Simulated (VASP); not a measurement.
Input of a VASP 6.6.1 run:

The input INCAR:

```
SYSTEM = Ca4Ga4Si4H3
PREC = Accurate ; ENCUT = 520
EDIFF = 1E-6 ; ISMEAR = -1
SIGMA = 0.05 ; LREAL = Auto
LASPH = .True. ; NELM = 80
ALGO = Fast ; ISIF = 2
LWAVE = .False. ; LCHARG = .False.
GGA = PE ; NBANDS = 68
```

File KPOINTS:

```
Automatic mesh
0
Gamma
  2 2 3
  0 0 0
```

POSCAR

```
Ca4Ga4Si4H3
1.0
    8.1659976100      0.0000020800      0.0000000000
   -4.0829980000      7.0719618400      0.0000000000
    0.0000000000      0.0000000000      4.7533670000
H Si Ga Ca
3 4 4 4
Direct
    0.3342440714      0.1613836911      0.9235400927
    0.7898340682      0.7090207032      0.9485225946
    0.8259020169      0.1537570913      0.9176882408
    0.1678816903      0.3346360889      0.4570598062
    0.1575397089      0.8257339059      0.4492211521
    0.6715074513      0.3400550876      0.4532444055
    0.6622353216      0.8303200378      0.3972464150
    0.3337260021      0.1621175753      0.5414765996
    0.3368095500      0.6703608428      0.5543813469
    0.8297206704      0.1605212669      0.5432406124
    0.8263296884      0.6728512383      0.5854521647
    0.0109014770      0.0120561987      0.0022990019
   -0.0014603112      0.4913705817      0.0024401650
    0.4990442550      0.0043887344     -0.0035029906
    0.4868695036      0.4872932102      0.0035151925
```

Potentials or basis: VASP PAW PBE potentials, release 64 (H, Si, Ga_d, Ca_sv).

Run with:

```console
$ cat potpaw_PBE.64/H/POTCAR potpaw_PBE.64/Si/POTCAR potpaw_PBE.64/Ga_d/POTCAR potpaw_PBE.64/Ca_sv/POTCAR > POTCAR
$ mpirun -np 1 vasp_std > vasp.out
```

Question: Predict the band gap on the k mesh.

Answer: None (metal or under the smearing width).

Question: Estimate the largest force.

Answer: 0.591 eV/Å.

Forces in eV/Å, atoms in the order of the input:
```
H   -0.039  0.014  0.024
H    0.424 -0.253 -0.324
H   -0.006  0.044  0.043
Si  -0.023  0.002 -0.015
Si  -0.024  0.014  0.053
Si  -0.035  0.016  0.038
Si  -0.090  0.061  0.063
Ga  -0.016  0.013  0.044
Ga  -0.035 -0.008  0.055
Ga  -0.021  0.032  0.046
Ga  -0.050  0.022 -0.086
Ca  -0.043 -0.025  0.024
Ca  -0.045  0.035  0.004
Ca  -0.003 -0.001  0.004
Ca   0.006  0.035  0.027
```

Caveat: the k mesh is coarse (spacing up to 0.44 Å⁻¹), so the values aren't converged.

The PBE single point behind this (15 atoms in its input) took 11 min of wall time on one MPI rank of Intel Xeon Platinum 8488C (Sapphire Rapids). The host was shared with other jobs, which can slow a run.
